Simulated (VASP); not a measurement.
LiBH4: single point with r2SCAN+D3(BJ)

Crystal: LiBH4.

```
Li B H
1.0
     0.00000    0.00000    5.39774
     6.57839   -2.70657    2.69887
     6.57839    2.70657    2.69887
Li B H
4 4 16
Direct
  0.04494 0.97136 0.01090
  0.73641 0.26648 0.23456
  0.52982 0.47860 0.49223
  0.27168 0.74424 0.74830
  0.13841 0.88538 0.35279
  0.85562 0.63333 0.13340
  0.61562 0.39552 0.86061
  0.35853 0.10375 0.65992
  0.34717 0.83209 0.42442
  0.07075 0.72453 0.00827
  0.53541 0.21470 0.92260
  0.18284 0.26988 0.64442
  0.44813 0.43242 0.00276
  0.33968 0.13643 0.47856
  0.15893 0.10896 0.11971
  0.90025 0.42328 0.36831
  0.84415 0.31950 0.91290
  0.58586 0.14345 0.61915
  0.13813 0.70164 0.37651
  0.67091 0.78808 0.13371
  0.93837 0.90299 0.48893
  0.80296 0.60170 0.01476
  0.62668 0.60215 0.62059
  0.34462 0.87643 0.87861
```

- Program: VASP 6.6.1
- Task: single point
- Functional: r2SCAN
- Dispersion: D3(BJ)
- Potentials or basis: VASP PAW PBE potentials, release 64 (Li_sv, B, H)
- Cutoff: 520 eV
- k mesh: 2 × 2 × 2
- Occupations: fermi-dirac, width 0.05 eV
- Spin: no spin polarisation
- Dipole correction: no
- Further INCAR settings: LREAL = Auto; ALGO = Normal; EDIFF = 1e-06; NBANDS = 38

```json
{
  "Largest force": "1.216 eV/Å",
  "Band gap on the k mesh": "5.24 eV, indirect (least direct gap 5.48 eV)",
  "Dispersion energy per atom": "-0.040 eV"
}
```

Forces on the atoms (eV/Å):
```
Li   0.547  0.022 -0.352
Li  -0.175  0.255  0.012
Li   0.568  0.158 -0.068
Li  -0.118 -0.516 -0.194
B    0.136 -0.086  0.188
B   -0.004  0.373  0.253
B   -0.335  0.642 -0.472
B   -0.405 -0.911  0.696
H    0.055 -0.176 -0.528
H    0.451  0.555 -0.851
H    0.507 -0.781  0.697
H   -0.236  0.286  0.215
H   -0.873 -0.018  0.500
H    0.163  0.402  0.079
H   -0.182  0.663 -0.268
H   -0.366 -0.668 -0.279
H    0.298 -0.088 -0.372
H   -0.034  0.063 -0.434
H    0.735 -0.504  0.017
H   -0.556 -0.021  0.396
H   -0.500  0.119  0.211
H    0.236  0.061  0.027
H    0.245  0.489  0.158
H   -0.155 -0.320  0.370
```

Levels at points of the mesh, in eV from the valence-band top:
| k point | band 17 | band 18 | band 19 | band 20 | band 21 | band 22 | band 23 | band 24 |
| --- | --- | --- | --- | --- | --- | --- | --- | --- |
| (0.00, 0.00, 0.00) | -0.95 | -0.84 | -0.40 | -0.14 | 6.01 | 6.26 | 6.57 | 7.45 |
| (0.50, 0.00, 0.00) | -0.94 | -0.90 | -0.65 | -0.41 | 6.74 | 7.41 | 7.44 | 7.63 |
| (0.50, 0.50, 0.50) | -1.02 | -0.97 | -0.70 | -0.44 | 6.82 | 7.35 | 7.50 | 7.62 |
| (0.00, 0.50, 0.00) | -1.21 | -1.03 | -0.94 | -0.69 | 6.97 | 7.15 | 7.56 | 8.06 |
| (0.00, 0.00, 0.50) | -1.18 | -1.06 | -0.94 | -0.57 | 7.10 | 7.14 | 7.65 | 7.90 |
| (0.50, 0.50, 0.00) | -0.64 | -0.47 | -0.10 | 0.00 | 6.59 | 7.35 | 7.80 | 8.11 |
| (0.50, 0.00, 0.50) | -0.66 | -0.45 | -0.10 | 0.00 | 6.62 | 7.64 | 7.74 | 8.01 |
| (0.00, 0.50, 0.50) | -1.20 | -0.81 | -0.72 | -0.24 | 5.24 | 5.65 | 6.63 | 7.18 |

It took 7.9 min on 1 thread of Intel(R) Xeon(R) Platinum 8488C (Sapphire Rapids), on a shared host, peak memory 0.44 GiB.

Caveat: the k mesh is coarse (spacing up to 0.63 Å⁻¹), so the values aren't converged; the PAW data sets were made with another functional, which shifts forces and pressure a little. A k mesh can miss the band edges.
